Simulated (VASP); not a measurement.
# LiVO2 (R-3m) in VASP: single point with PBE

Aim: the single point of LiVO2 with PBE.

Everything below comes from runs of VASP 6.6.1. Logs are shortened: lines on timing, memory, paths and dates and some standing lists are left out, and cuts for length are marked.

**1. The structure**

The structure is trigonal, space group R-3m (No. 166). Conventional cell: a = 2.837 Å, b = 2.837 Å, c = 14.773 Å, α = 90.00°, β = 90.00°, γ = 120.00°. Li (site symmetry -3m) has 6 O at 2.08 Å as nearest neighbours. V (site symmetry -3m) has 6 O at 2.02 Å as nearest neighbours. O (site symmetry 3m) has 3 V at 2.02 Å and 3 Li at 2.08 Å as nearest neighbours.

**2. Single point, PBE, collinear spin, typed start**

INCAR reads:

```
PREC     = Accurate       # precision mode
ENCUT    = 520            # plane-wave cutoff, eV
EDIFF    = 1E-6           # SCF threshold, eV
ISMEAR   = -1             # smearing method
SIGMA    = 0.02           # smearing width, eV
LREAL    = F              # projectors in reciprocal space
LASPH    = T              # aspherical terms in the spheres
NELM     = 150            # most SCF steps
ALGO     = Normal         # electronic algorithm
ISIF     = 2              # what is computed and relaxed
LWAVE    = F              # write WAVECAR
LCHARG   = T              # write CHGCAR
ISPIN    = 2              # spin polarisation
MAGMOM   = 0 2 0 0        # initial moments
LORBIT   = 11             # projections on sites
LMAXMIX  = 4              # l up to which the mixer works
GGA      = PE             # functional
LELF     = T              # ELF
LVHAR    = T            
NBANDS   = 26             # bands
```

KPOINTS reads:

```
Automatic mesh
0
Gamma
  8 8 8
```

POSCAR reads:

```
LiVO2
1.0
    1.4186513254      0.8190587246      4.9244700000
   -1.4186513254      0.8190587246      4.9244700000
    0.0000000000     -1.6381174492      4.9244700000
Li V O
1 1 2
Direct
    0.0000000000      0.0000000000      0.0000000000
    0.5000000000      0.5000000000      0.5000000000
    0.2464235478      0.2464235478      0.2464235478
    0.7535764522      0.7535764522      0.7535764522
```

Potentials or basis: VASP PAW PBE potentials, release 64 (Li_sv, V_sv, O).

Started as:

```sh
$ cat potpaw_PBE.64/Li_sv/POTCAR potpaw_PBE.64/V_sv/POTCAR potpaw_PBE.64/O/POTCAR > POTCAR
$ mpirun -np 1 vasp_std > vasp.out
```

OUTCAR:

```text
PREC = Accurate
   ENCUT = 520
   EDIFF = 1E-6
   ISMEAR = -1
   LREAL = F
   LASPH = T
   NELM = 150
   ISIF = 2
   ISPIN = 2
   LORBIT = 11
   GGA = PE

 ion  position               nearest neighbor table
   1  0.000  0.000  0.000-   4 2.08   3 2.08   4 2.08   4 2.08   3 2.08   3 2.08
   2  0.500  0.500  0.500-   3 2.02   4 2.02   3 2.02   3 2.02   4 2.02   4 2.02
   3  0.246  0.246  0.246-   2 2.02   2 2.02   2 2.02   1 2.08   1 2.08   1 2.08
   4  0.754  0.754  0.754-   2 2.02   2 2.02   2 2.02   1 2.08   1 2.08   1 2.08

  LATTYP: Found a trigonal (rhomboedric) cell.
 ALAT       =     5.1897816484
 COS(alpha) =     0.8505543907

  Lattice vectors:

 A1 = (   1.4186513254,   0.8190587246,   4.9244700000)
 A2 = (  -1.4186513254,   0.8190587246,   4.9244700000)
 A3 = (   0.0000000000,  -1.6381174492,   4.9244700000)

Analysis of symmetry for initial positions (statically):
=====================================================================
 Subroutine PRICEL returns:
 Original cell was already a primitive cell.

 Routine SETGRP: Setting up the symmetry group for a
 trigonal (rhombohedral) supercell.

 Subroutine GETGRP returns: Found 12 space group operations
 (whereof 12 operations were pure point group operations)
 out of a pool of 12 trial point group operations.

The static configuration has the point symmetry D_3d.

Analysis of symmetry for dynamics (positions and initial velocities):
=====================================================================
 Subroutine PRICEL returns:
 Original cell was already a primitive cell.

 Routine SETGRP: Setting up the symmetry group for a
 trigonal (rhombohedral) supercell.

 Subroutine GETGRP returns: Found 12 space group operations
 (whereof 12 operations were pure point group operations)
 out of a pool of 12 trial point group operations.

The dynamic configuration has the point symmetry D_3d.

Analysis of structural, dynamic, and magnetic symmetry:
=====================================================================
 Subroutine PRICEL returns:
 Original cell was already a primitive cell.

 Routine SETGRP: Setting up the symmetry group for a
 trigonal (rhombohedral) supercell.

 Subroutine GETGRP returns: Found 12 space group operations
 (whereof 12 operations were pure point group operations)
 out of a pool of 12 trial point group operations.

The overall configuration has the point symmetry D_3d.

 Subroutine INISYM returns: Found 12 space group operations
 (whereof 12 operations are pure point group operations),
 and found     1 'primitive' translations

----------------------------------------------------------------------------------------

                                     Primitive cell

  volume of cell :      34.3322

  direct lattice vectors                    reciprocal lattice vectors
     1.418651325  0.819058725  4.924470000     0.352447420  0.203485613  0.067689179
    -1.418651325  0.819058725  4.924470000    -0.352447420  0.203485613  0.067689179
     0.000000000 -1.638117449  4.924470000     0.000000000 -0.406971226  0.067689179

  length of vectors
     5.189781648  5.189781648  5.189781648     0.412562000  0.412562000  0.412562000

  position of ions in fractional coordinates (direct lattice)
     0.000000000  0.000000000  0.000000000
     0.500000000  0.500000000  0.500000000
     0.246423548  0.246423548  0.246423548
     0.753576452  0.753576452  0.753576452

  ion indices of the primitive-cell ions
   primitive index   ion index
                 1           1
                 2           2
                 3           3
                 4           4

----------------------------------------------------------------------------------------

 KPOINTS: Automatic mesh

Automatic generation of k-mesh.
 Grid dimensions read from file:
 generate k-points for:    8    8    8

 Generating k-lattice:

  Cartesian coordinates                     Fractional coordinates (reciprocal lattice)
     0.044055928  0.025435702  0.008461147     0.125000000  0.000000000  0.000000000
    -0.044055928  0.025435702  0.008461147     0.000000000  0.125000000  0.000000000
     0.000000000 -0.050871403  0.008461147     0.000000000  0.000000000  0.125000000

  Length of vectors
     0.051570250  0.051570250  0.051570250

  Shift w.r.t. Gamma in fractional coordinates (k-lattice)
     0.000000000  0.000000000  0.000000000

 Subroutine IBZKPT returns following result:
 ===========================================

 Found     65 irreducible k-points:

 Following reciprocal coordinates:
            Coordinates               Weight
  0.000000  0.000000  0.000000      1.000000
  0.125000  0.000000  0.000000      6.000000
  0.250000  0.000000  0.000000      6.000000
  0.375000  0.000000  0.000000      6.000000
  0.500000  0.000000  0.000000      3.000000
  0.125000  0.125000  0.000000      6.000000
[... 16 lines left out ...]
  0.250000  0.125000  0.125000      6.000000
  0.375000  0.125000  0.125000      6.000000
 [... further k-points ...]
   k-points           NKPTS =     65   k-points in BZ     NKDIM =     65   number of bands    NBANDS=     26
   number of dos      NEDOS =    301   number of ions     NIONS =      4
   total plane-waves  NPLWV =  64000
   dimension x,y,z NGX =    40 NGY =   40 NGZ =   40
   dimension x,y,z NGXF=    80 NGYF=   80 NGZF=   80
   ions per type =               1   1   2
   NGX,Y,Z   is equivalent  to a cutoff of  12.81, 12.81, 12.81 a.u.
   NGXF,Y,Z  is equivalent  to a cutoff of  25.63, 25.63, 25.63 a.u.
 SYSTEM =  unknown system
   PREC   = accura    normal or accurate (medium, high low for compatibility)
   ISTART =      0    job   : 0-new  1-cont  2-samecut
   ICHARG =      2    charge: 1-file 2-atom 10-const
   ISPIN  =      2    spin polarized calculation?
   LNONCOLLINEAR =      F non collinear calculations
   LSORBIT =      F    spin-orbit coupling
   LASPH  =      T    aspherical Exc in radial PAW
   ENCUT  =  520.0 eV  38.22 Ry    6.18 a.u.   9.65  9.65  9.65*2*pi/ulx,y,z
   NELM   =    150;   NELMIN=  2; NELMDL= -5     # of ELM steps
   EDIFF  = 0.1E-05   stopping-criterion for ELM
   LREAL  =      F    real-space projection
   EDIFFG = 0.1E-04   stopping-criterion for IOM
   NSW    =      0    number of steps for IOM
   IBRION =     -1    ionic relax: 0-MD 1-quasi-New 2-CG
   NFREE  =      0    steps in history (QN), initial steepest desc. (CG)
   ISIF   =      2    stress and relaxation
   ISYM   =      2    0-nonsym 1-usesym 2-fastsym
   POTIM  = 0.5000    time-step for ionic-motion
   TEBEG  =    0.0;   TEEND  =   0.0 temperature during run
   PSTRESS=    0.0 pullay stress
   NELECT =      28.0000    total number of electrons
   NUPDOWN=      -1.0000    fix difference up-down
   EMIN   =  10.00;   EMAX   =-10.00  energy-range for DOS
   EFERMI =   0.00;   METHOD = LEGACY
   ISMEAR =    -1;   SIGMA  =   0.02  broadening in eV -4-tet -1-fermi 0-gaus
   EFERMI_NEDOS =   21; number of points for ismear=-14 and -15
   IALGO  =     38    algorithm
   IMIX   =      4    mixing-type and parameters
     AMIX     =   0.40;   BMIX     =  1.00
     AMIX_MAG =   1.60;   BMIX_MAG =  1.00
  volume/ion in A,a.u.               =       8.58        57.92
  Fermi-wavevector in a.u.,A,eV,Ry     =   1.529538  2.890408 31.830659  2.339487
  Thomas-Fermi vector in A             =   2.637145
   LORBIT       =     11    0 simple, 1 ext, 2 COOP (PROOUT), +10 PAW based schemes
   GGA     = PE    functional components
   LHFCALC =     F    Hartree Fock is set to
   AEXX    =    0.0000 exact exchange contribution
   IVDW    =     0    specifies the selected vdW correction
   LEPSILON=     F    determine dielectric tensor
   LRPA    =     F    only Hartree local field effects (RPA)
 spin polarized calculation
  energy-cutoff  :      520.00
  volume of cell :       34.33
 maximum number of plane-waves:       938
   NGX = 19   NGY = 19   NGZ = 19

 number of electron      28.0000002 magnetization       0.9775720

 Free energy of the ion-electron system (eV)
  ---------------------------------------------------
  ext. energy  EPLUGINS =         0.00000000
  ---------------------------------------------------
  free energy    TOTEN  =       -29.74140328 eV

  energy without entropy =      -29.73847646  energy(sigma->0) =      -29.73993987

 E-fermi :   7.7713     XC(G=0): -11.8218

 val. band max:        7.7541287072   @ k =   0.5000   0.2500   0.1250
 cond. band min:       7.7714656831   @ k =   0.2500   0.2500   0.1250
 fundamental gap:      0.0173369758
 Fermi energy:         7.7712691986

 spin component 1

 k-point     1 :       0.0000    0.0000    0.0000
  band No.  band energies     occupation
      1     -58.0091      1.00000
      2     -37.9167      1.00000
      3     -31.8137      1.00000
      4     -31.6871      1.00000
      5     -31.6871      1.00000
      6     -12.9162      1.00000
[... 18 lines left out ...]
     25      26.2164      0.00000
     26      27.6717      0.00000

 k-point     2 :       0.1250    0.0000    0.0000
  band No.  band energies     occupation
      1     -57.9994      1.00000
      2     -37.9117      1.00000
      3     -31.7983      1.00000
      4     -31.7573      1.00000
      5     -31.7020      1.00000
      6     -12.7387      1.00000
[... 18 lines left out ...]
     25      26.1424      0.00000
[... 608 lines left out ...]
     25      25.5597      0.00000
     26      26.6759      0.00000

 k-point    24 :       0.3750    0.1250    0.1250
  band No.  band energies     occupation
      1     -57.9760      1.00000
      2     -37.8997      1.00000
      3     -31.9246      1.00000
      4     -31.7600      1.00000
      5     -31.7377      1.00000
      6     -12.2715      1.00000
[... 18 lines left out ...]
     25      23.9366      0.00000
     26      25.2784      0.00000

 [... further k-points ...]

 spin component 2

 k-point     1 :       0.0000    0.0000    0.0000
  band No.  band energies     occupation
      1     -57.1227      1.00000
      2     -37.9166      1.00000
      3     -31.0140      1.00000
      4     -30.7753      1.00000
      5     -30.7753      1.00000
      6     -12.8490      1.00000
[... 18 lines left out ...]
     25      26.4109      0.00000
     26      27.8629      0.00000

 k-point     2 :       0.1250    0.0000    0.0000
  band No.  band energies     occupation
      1     -57.1128      1.00000
      2     -37.9117      1.00000
      3     -30.9975      1.00000
      4     -30.8484      1.00000
      5     -30.7906      1.00000
      6     -12.6718      1.00000
[... 18 lines left out ...]
     25      26.3407      0.00000
[... 608 lines left out ...]
     25      25.7248      0.00000
     26      26.9204      0.00000

 k-point    24 :       0.3750    0.1250    0.1250
  band No.  band energies     occupation
      1     -57.0888      1.00000
      2     -37.8996      1.00000
      3     -31.0233      1.00000
      4     -30.9559      1.00000
      5     -30.8272      1.00000
      6     -12.2074      1.00000
[... 18 lines left out ...]
     25      24.1399      0.00000
     26      25.6040      0.00000

 [... further k-points ...]

------------------------ aborting loop because EDIFF is reached ----------------------------------------

  FORCE on cell =-STRESS in cart. coord.  units (eV):
  Direction    XX          YY          ZZ          XY          YZ          ZX
  --------------------------------------------------------------------------------------
  -------------------------------------------------------------------------------------
  Total       -0.1848714     -0.1848714      0.8502817      0.0000000     -0.0000000      0.0000000
  in kB       -8.6273772     -8.6273772     39.6800276      0.0000000     -0.0000000      0.0000000
  external PRESSURE =       7.4750911 kB  Pullay stress =       0.0000000 kB

 VOLUME and BASIS-vectors are now :
 -----------------------------------------------------------------------------
  energy-cutoff  :      520.00
  volume of cell :       34.33
      direct lattice vectors                 reciprocal lattice vectors
     1.418651325  0.819058725  4.924470000     0.352447420  0.203485613  0.067689179
    -1.418651325  0.819058725  4.924470000    -0.352447420  0.203485613  0.067689179
     0.000000000 -1.638117449  4.924470000     0.000000000 -0.406971226  0.067689179

 POSITION                                       TOTAL-FORCE (eV/Angst)
 -----------------------------------------------------------------------------------
      0.00000      0.00000      0.00000         0.000000      0.000000     -0.000000
      0.00000      0.00000      7.38671        -0.000000      0.000000      0.000000
      0.00000      0.00000      3.64052         0.000000      0.000000      0.102530
      0.00000      0.00000     11.13289         0.000000     -0.000000     -0.102530
 -----------------------------------------------------------------------------------
    total drift:                                0.000000      0.000000     -0.000000

  FREE ENERGIE OF THE ION-ELECTRON SYSTEM (eV)
  ---------------------------------------------------
  free  energy   TOTEN  =       -29.7414032822 eV

  energy  without entropy=      -29.7384764575  energy(sigma->0) =      -29.73993987

 total charge

# of ion       s       p       d       tot
------------------------------------------
    1        2.018   0.052   0.000   2.071
    2        2.240   6.266   3.055  11.562
    3        1.558   3.495   0.000   5.053
    4        1.558   3.495   0.000   5.053
--------------------------------------------------
tot          7.375  13.308   3.055  23.738

 magnetization (x)

# of ion       s       p       d       tot
------------------------------------------
    1        0.000  -0.000   0.000   0.000
    2        0.007   0.007   0.854   0.867
    3       -0.000   0.020   0.000   0.020
    4       -0.000   0.020   0.000   0.020
--------------------------------------------------
tot          0.007   0.047   0.854   0.908
```

Wall time 7.6 min (1 thread of Intel Xeon Platinum 8488C (Sapphire Rapids), shared host); peak memory 0.33 GiB.

What came out:

```
Free energy                                           : -29.7414 eV
Largest force                                         : 0.103 eV/Å
Band gap on the k mesh                                : none (metal or under the smearing width)
Net moment                                            : 0.98 μB per cell
Site moments                                          : Li +0.00; V +0.87; O +0.02 μB
Valence electrons inside the program's atomic spheres : Li 2.07; V 11.56; O 5.05
```

Forces in eV/Å, atoms in the order of the input:
```
Li   0.000  0.000  0.000
V    0.000  0.000  0.000
O    0.000  0.000  0.103
O    0.000  0.000 -0.103
```

Caveat: the cutoff is under 1.25 times the usual one of these potentials, so pressure, stress and relaxed cells hold a basis-set (Pulay) error; semilocal functionals often make such compounds metallic where correlation or magnetic order opens a gap, which also shifts bond lengths. With open d or f shells a metallic result of PBE can be an artefact of self-interaction; +U or a hybrid may open a gap.
